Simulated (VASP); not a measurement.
**Al2O3: NMR shieldings**

Aim: NMR shielding tensors and field gradients of Al2O3. The cell has space group Cmc2_1, a computed entry that need not be the common form of this compound. The start is a computed cell from the Materials Project.

Program: VASP 6.6.1. Level of theory: LDA; plane waves and PAW (Al, O), in the first sound run; inputs show where later runs differ. Results are calculated unless marked as measured.

## (1) The structure

It takes space group Cmc2_1 (No. 36, orthorhombic). Conventional cell: a = 9.671 Å, b = 5.504 Å, c = 4.925 Å, α = 90.00°, β = 90.00°, γ = 90.00°. Nearest to Al lie 4 O at 1.68 to 1.80 Å. Nearest to O lie 2 Al at 1.68 Å. Nearest to O lie 3 Al at 1.78 to 1.80 Å. Farther neighbours and most contacts between anions are not listed.

Structure file:

```cif
data_structure
_symmetry_space_group_name_H-M 'Cmc2_1'
_symmetry_Int_Tables_number 36
_cell_length_a 9.6711
_cell_length_b 5.5043
_cell_length_c 4.9245
_cell_angle_alpha 90.000
_cell_angle_beta 90.000
_cell_angle_gamma 90.000
_cell_volume 262.15
loop_
_atom_site_label
_atom_site_type_symbol
_atom_site_symmetry_multiplicity
_atom_site_Wyckoff_symbol
_atom_site_fract_x
_atom_site_fract_y
_atom_site_fract_z
_atom_site_occupancy
Al1 Al 8 b 0.66815 0.66048 0.43177 1
O1 O 4 a 0.00000 0.78090 0.98915 1
O2 O 8 b 0.72111 0.62005 0.08752 1
```

## (2) Relaxation

The atoms are relaxed first inside the given cell, which is kept (ISIF = 2), since values at the nuclei depend on the positions.

INCAR

```
SYSTEM = Al2O3
PREC = Accurate
ENCUT = 520
EDIFF = 1E-06
NELM = 100
ISMEAR = 0
SIGMA = 0.05
LREAL = .FALSE.
ALGO = Normal
GGA = CA
NBANDS = 34
LWAVE = .FALSE.
LCHARG = .FALSE.
KPAR = 4
IBRION = 2
NSW = 60
ISIF = 2
EDIFFG = -0.01
```

POSCAR

```
Al2O3
1.0
    4.8355584300     -2.7521685300      0.0000000000
    4.8355584300      2.7521685300      0.0000000000
    0.0000000000      0.0000000000      4.9245329300
Al O
4 6
Direct
    0.0076710200      0.3286367800      0.9317722300
    0.6713632200      0.9923289800      0.9317722300
    0.3286367800      0.0076710200      0.4317722300
    0.9923289800      0.6713632200      0.4317722300
    0.2191017900      0.7808982100      0.4891512000
    0.1010628700      0.3411639900      0.5875221700
    0.6588360100      0.8989371300      0.5875221700
    0.3411639900      0.1010628700      0.0875221700
    0.8989371300      0.6588360100      0.0875221700
    0.7808982100      0.2191017900      0.9891512000
```

KPOINTS

```
Automatic mesh
0
Gamma
4 4 4
0 0 0
```

The projector-augmented-wave data sets are Al and O (PBE family, release 64).

Command:

```
$ mpirun -np 4 vasp_std
```

What it wrote:

```text
[banner, memory and clock lines left out]
running    4 mpi-ranks, on    1 nodes
 distrk:  each k-point on    1 cores,    4 groups
 distr:  one band on    1 cores,    1 groups

 POSCAR found type information on POSCAR AlO
 POSCAR found :  2 types and      10 ions
|                                                                             |
|               ----> ADVICE to this user running VASP <----                  |
|                                                                             |
|     You enforced a specific xc type in the INCAR file but a different       |
|     [... a line on the potential file left out ...]
|     I HOPE YOU KNOW WHAT YOU ARE DOING!                                     |
|                                                                             |

 LDA part: xc-table for (Slater(with rela. corr.)+CA(PZ))
 , standard interpolation
 POSCAR, INCAR and KPOINTS ok, starting setup
 FFT: planning ... GRIDC
 FFT: planning ... GRID_SOFT
 FFT: planning ... GRID
 WAVECAR not read
 entering main loop
       N       E                     dE             d eps       ncg     rms          rms(c)
DAV:   1     0.254228991758E+03    0.25423E+03   -0.23883E+04  1428   0.128E+03
DAV:   2    -0.722683868887E+02   -0.32650E+03   -0.31476E+03  1860   0.283E+02
DAV:   3    -0.922398630528E+02   -0.19971E+02   -0.19885E+02  1824   0.756E+01
DAV:   4    -0.924702885603E+02   -0.23043E+00   -0.23024E+00  1712   0.913E+00
DAV:   5    -0.924739679027E+02   -0.36793E-02   -0.36781E-02  1790   0.114E+00    0.190E+01
DAV:   6    -0.816988029314E+02    0.10775E+02   -0.42514E+01  1686   0.335E+01    0.674E+00
DAV:   7    -0.814956162605E+02    0.20319E+00   -0.10423E+00  1606   0.519E+00    0.359E+00
DAV:   8    -0.813496784587E+02    0.14594E+00   -0.16183E-01  1780   0.289E+00    0.705E-01
DAV:   9    -0.813443386282E+02    0.53398E-02   -0.22563E-02  1832   0.889E-01    0.336E-01
DAV:  10    -0.813446692362E+02   -0.33061E-03   -0.14341E-03  1576   0.231E-01    0.241E-01
DAV:  11    -0.813450354090E+02   -0.36617E-03   -0.92357E-04  1598   0.193E-01    0.444E-02
DAV:  12    -0.813450185469E+02    0.16862E-04   -0.14742E-04  1712   0.795E-02    0.114E-02
DAV:  13    -0.813450218536E+02   -0.33067E-05   -0.36072E-05  1580   0.335E-02    0.838E-03
DAV:  14    -0.813450215695E+02    0.28415E-06   -0.65802E-06  1720   0.180E-02
   1 F= -.81345022E+02 E0= -.81345022E+02  d E =-.813450E+02
 curvature:   0.00 expect dE= 0.000E+00 dE for cont linesearch  0.000E+00
 trial: gam= 0.00000 g(F)=  0.517E-03 g(S)=  0.000E+00 ort = 0.000E+00 (trialstep = 0.100E+01)
 search vector abs. value=  0.517E-03
 bond charge predicted
       N       E                     dE             d eps       ncg     rms          rms(c)
DAV:   1    -0.813452649874E+02   -0.24313E-03   -0.12765E-01  1436   0.215E+00    0.455E-02
DAV:   2    -0.813454589458E+02   -0.19396E-03   -0.23027E-03  1772   0.271E-01    0.276E-02
DAV:   3    -0.813454407241E+02    0.18222E-04   -0.18042E-05  1726   0.303E-02    0.172E-02
DAV:   4    -0.813454293521E+02    0.11372E-04   -0.27592E-05  1698   0.390E-02    0.301E-03
DAV:   5    -0.813454300553E+02   -0.70325E-06   -0.78687E-06  1572   0.155E-02
   2 F= -.81345430E+02 E0= -.81345430E+02  d E =-.408486E-03
[... from here on, the cycles between the ionic steps are left out ...]
   3 F= -.81345630E+02 E0= -.81345630E+02  d E =-.608229E-03
   4 F= -.81345800E+02 E0= -.81345800E+02  d E =-.169997E-03
   5 F= -.81346196E+02 E0= -.81346196E+02  d E =-.566045E-03
   6 F= -.81346474E+02 E0= -.81346474E+02  d E =-.844258E-03
   7 F= -.81346477E+02 E0= -.81346477E+02  d E =-.847642E-03
   8 F= -.81346521E+02 E0= -.81346521E+02  d E =-.435793E-04
   9 F= -.81346577E+02 E0= -.81346577E+02  d E =-.990797E-04
  10 F= -.81346617E+02 E0= -.81346617E+02  d E =-.400874E-04
  11 F= -.81346717E+02 E0= -.81346717E+02  d E =-.140266E-03
  12 F= -.81346833E+02 E0= -.81346833E+02  d E =-.256277E-03
  13 F= -.81346727E+02 E0= -.81346727E+02  d E =-.150170E-03
  14 F= -.81346848E+02 E0= -.81346848E+02  d E =-.271967E-03
 curvature:  -0.61 expect dE=-0.294E-04 dE for cont linesearch -0.620E-08
 trial: gam= 0.31108 g(F)=  0.486E-04 g(S)=  0.000E+00 ort =-0.202E-05 (trialstep = 0.893E+00)
 search vector abs. value=  0.859E-04
 bond charge predicted
       N       E                     dE             d eps       ncg     rms          rms(c)
DAV:   1    -0.813468495694E+02   -0.10555E-05   -0.10636E-02  1428   0.591E-01    0.143E-02
DAV:   2    -0.813468662283E+02   -0.16659E-04   -0.20034E-04  1724   0.783E-02    0.921E-03
DAV:   3    -0.813468642482E+02    0.19801E-05   -0.18007E-06  1322   0.102E-02    0.549E-03
DAV:   4    -0.813468632371E+02    0.10111E-05   -0.29128E-06  1282   0.120E-02    0.108E-03
DAV:   5    -0.813468632877E+02   -0.50568E-07   -0.66726E-07   774   0.503E-03
  15 F= -.81346863E+02 E0= -.81346863E+02  d E =-.148007E-04
 trial-energy change:   -0.000015  1 .order   -0.000015   -0.000043    0.000013
 step:   0.6908(harm=  0.6908)  dis= 0.00057  next Energy=   -81.346865 (dE=-0.166E-04)
 reached required accuracy - stopping structural energy minimisation
```

Run time: 2.5 min. Hardware: 4 MPI ranks of AMD EPYC 7R43, shared host; peak memory 0.84 GiB; 10 min of CPU time.

The logs omit lines about the potential files and the build; timing stands in the text.

Parts of OUTCAR (step 2):

```text
ion  position               nearest neighbor table
   1  0.008  0.329  0.932-  10 1.68   6 1.78   9 1.79   8 1.80   3 3.03   3 3.03   4 3.09   4 3.09
                             2 3.17   2 3.17   2 3.25
   2  0.671  0.992  0.932-  10 1.68   7 1.78   8 1.79   9 1.80   4 3.03   4 3.03   3 3.09   3 3.09
                             1 3.17   1 3.17   1 3.25
   3  0.329  0.008  0.432-   5 1.68   8 1.78   7 1.79   6 1.80   1 3.03   1 3.03   2 3.09   2 3.09
                             4 3.17   4 3.17   4 3.25
   4  0.992  0.671  0.432-   5 1.68   9 1.78   6 1.79   7 1.80   2 3.03   2 3.03   1 3.09   1 3.09
                             3 3.17   3 3.17   3 3.25
   5  0.219  0.781  0.489-   3 1.68   4 1.68
   6  0.101  0.341  0.588-   1 1.78   4 1.79   3 1.80
   7  0.659  0.899  0.588-   2 1.78   3 1.79   4 1.80
   8  0.341  0.101  0.088-   3 1.78   2 1.79   1 1.80
   9  0.899  0.659  0.088-   4 1.78   1 1.79   2 1.80
  10  0.781  0.219  0.989-   1 1.68   2 1.68

  LATTYP: Found a base centered orthorhombic cell.
 ALAT       =     5.5043370600
 B/A-ratio  =     1.7569993906
 C/A-ratio  =     0.8946641305

 Subroutine GETGRP returns: Found  4 space group operations
 (whereof  2 operations were pure point group operations)

The static configuration has the point symmetry C_1h.
 The point group associated with its full space group is C_2v.

 Found     21 irreducible k-points:

   k-points           NKPTS =     21   k-points in BZ     NKDIM =     21   number of bands    NBANDS=     34

   dimension x,y,z NGX =    42 NGY =   42 NGZ =   40
   dimension x,y,z NGXF=    84 NGYF=   84 NGZF=   80

   ENCUT  =  520.0 eV  38.22 Ry    6.18 a.u.  10.35 10.35  9.16*2*pi/ulx,y,z

   NELECT =      48.0000    total number of electrons

 k-points in reciprocal lattice and weights: Automatic mesh
   0.00000000  0.00000000  0.00000000       0.016
   0.25000000  0.00000000  0.00000000       0.062
   0.50000000  0.00000000  0.00000000       0.031
   0.25000000  0.25000000  0.00000000       0.031
   0.50000000  0.25000000  0.00000000       0.062
  -0.25000000  0.25000000  0.00000000       0.031
   0.50000000  0.50000000  0.00000000       0.016
   0.00000000  0.00000000  0.25000000       0.031
   0.25000000  0.00000000  0.25000000       0.125
[...]
-0.25000000  0.25000000  0.50000000       0.031
   0.50000000  0.50000000  0.50000000       0.016

 average (electrostatic) potential at core
       1 -75.4419       2 -75.4419       3 -75.4419       4 -75.4419       5 -70.5254
       6 -72.2080       7 -72.2080       8 -72.2080       9 -72.2080      10 -70.5254

 E-fermi :   1.5906

 k-point     1 :       0.0000    0.0000    0.0000
  band No.  band energies     occupation
    ...
     20      -0.1104      2.00000
     21       0.4269      2.00000
     22       0.8428      2.00000
     23       1.3017      2.00000
     24       1.3444      2.00000
     25       5.5109      0.00000
     26       9.6839      0.00000
     27       9.9646      0.00000
     28      10.2274      0.00000
     29      10.3253      0.00000
    ...

 k-point     2 :       0.2500    0.0000    0.0000
  band No.  band energies     occupation
    ...
     20      -0.2192      2.00000
     21       0.5315      2.00000
     22       0.8611      2.00000
     23       1.1478      2.00000
     24       1.2790      2.00000
     25       6.2975      0.00000
     26       9.4083      0.00000
     27       9.6914      0.00000
     28      10.1525      0.00000
     29      10.5126      0.00000
    ...

 k-point     3 :       0.5000    0.0000    0.0000
  band No.  band energies     occupation
    ...
     20      -0.3613      2.00000
     21       0.6267      2.00000
     22       0.8776      2.00000
     23       1.0998      2.00000
     24       1.1160      2.00000
     25       7.7151      0.00000
     26       8.0943      0.00000
     27       9.9070      0.00000
     28      10.1744      0.00000
     29      10.4691      0.00000
    ...

  Total       -0.4882627     -0.6555031     -0.7971877      0.0000000      0.0000000      0.0000000
  in kB       -5.9682558     -8.0125108     -9.7443863      0.0000000      0.0000000      0.0000000
  external PRESSURE =      -7.9083843 kB  Pullay stress =       0.0000000 kB

  energy-cutoff  :      520.00
  volume of cell :      131.07
      direct lattice vectors                 reciprocal lattice vectors
     4.835558430 -2.752168530  0.000000000     0.103400674 -0.181674921  0.000000000
     4.835558430  2.752168530  0.000000000     0.103400674  0.181674921  0.000000000
     0.000000000  0.000000000  4.924532930     0.000000000  0.000000000  0.203064943

 POSITION                                       TOTAL-FORCE (eV/Angst)
 -----------------------------------------------------------------------------------
      1.62826      0.88094      4.58619        -0.004983      0.003001     -0.002771
      8.04286      0.88094      4.58619         0.004983      0.003001     -0.002771
      1.62826     -0.88094      2.12392        -0.004983     -0.003001     -0.002771
      8.04286     -0.88094      2.12392         0.004983     -0.003001     -0.002771
      4.83556      1.56669      2.40840         0.000000      0.004804     -0.001467
      2.15156      0.65516      2.89585        -0.002867     -0.001579      0.003505
      7.51956      0.65516      2.89585         0.002867     -0.001579      0.003505
      2.15156     -0.65516      0.43358        -0.002867      0.001579      0.003505
      7.51956     -0.65516      0.43358         0.002867      0.001579      0.003505
      4.83556     -1.56669      4.87066         0.000000     -0.004804     -0.001467
 -----------------------------------------------------------------------------------
    total drift:                               -0.000000     -0.000000      0.001965

  FREE ENERGIE OF THE ION-ELECTRON SYSTEM (eV)
  ---------------------------------------------------
  free  energy   TOTEN  =       -81.3468632877 eV

  energy  without entropy=      -81.3468632877  energy(sigma->0) =      -81.34686329

 reached required accuracy - stopping structural energy minimisation

[... 3 further parts left out ...]
```

CONTCAR:

```
Al2O3
   1.00000000000000
     4.8355584299999999   -2.7521685300000001    0.0000000000000000
     4.8355584299999999    2.7521685300000001    0.0000000000000000
     0.0000000000000000    0.0000000000000000    4.9245329299999998
  Al              O
     4     6
Direct
     0.0083185831826719    0.3284072891252137    0.9312943524151259
     0.6715927108747864    0.9916814168173280    0.9312943524151259
     0.3284072891252137    0.0083185831826719    0.4312943524151260
     0.9916814168173280    0.6715927108747864    0.4312943524151260
     0.2153714547010270    0.7846285452989727    0.4890611607111150
     0.1034459570876624    0.3414998253831617    0.5880450672293172
     0.6585001746168384    0.8965540429123378    0.5880450672293172
     0.3414998253831617    0.1034459570876624    0.0880450672293173
     0.8965540429123378    0.6585001746168385    0.0880450672293173
     0.7846285452989727    0.2153714547010270    0.9890611607111149
```

The PAW data sets were made with PBE, though LDA sets exist; this is a small mismatch. The run keeps the 4 symmetry operations of its start, so it cannot find a distortion of lower symmetry.

Relaxation path:

```
step  energy less that of the first step (eV)  largest force (eV/Å)
   1                                   0.0000                0.0421
   2                                  -0.0004                0.0329
   3                                  -0.0006                0.0791
   4                                  -0.0008                0.0704
   5                                  -0.0012                0.0444
   6                                  -0.0015                0.0229
   7                                  -0.0015                0.0225
   8                                  -0.0015                0.0208
   9                                  -0.0016                0.0237
  10                                  -0.0016                0.0217
  11                                  -0.0017                0.0166
  12                                  -0.0018                0.0110
  13                                  -0.0017                0.0282
  14                                  -0.0018                0.0132
  15                                  -0.0018                0.0064
```

The atoms that moved most (Å):

```
atom      dx      dy     dz  length
  O5   0.000   0.021  0.000   0.021
 O10   0.000  -0.021  0.000   0.021
  O8   0.013   0.006  0.003   0.015
  O6   0.013  -0.006  0.003   0.015
  O9  -0.013   0.006  0.003   0.015
  O7  -0.013  -0.006  0.003   0.015
```

Final coordinates:

```
Al O
1.0
     4.83556   -2.75217    0.00000
     4.83556    2.75217    0.00000
     0.00000    0.00000    4.92453
Al O
4 6
Cartesian
  1.6283 0.8809 4.5862
  8.0429 0.8809 4.5862
  1.6283 -0.8809 2.1239
  8.0429 -0.8809 2.1239
  4.8356 1.5667 2.4084
  2.1516 0.6552 2.8958
  7.5196 0.6552 2.8958
  2.1516 -0.6552 0.4336
  7.5196 -0.6552 0.4336
  4.8356 -1.5667 4.8707
```

Numbers from this step:

```yaml
free_energy_toten: -81.3469 eV
fermi_energy: 1.591 eV
pressure: -0.7908 GPa
```

At LDA, with these data sets, the largest force is down to 0.0064 eV/Å.

[end of part 1 of 8]

[Lines on the potential files, build, host, timing and source positions are cut from VASP's logs without a mark.]

[Logs are printed without paths, hosts, clocks, repeated set-up lines and the standing remarks that a program may print on its own settings, such as how far it seeks lower states.]

[Hosts, paths, dates, database ids (printed as entryN), source tags and the programs' standing remarks are cut or masked in the printed files.]
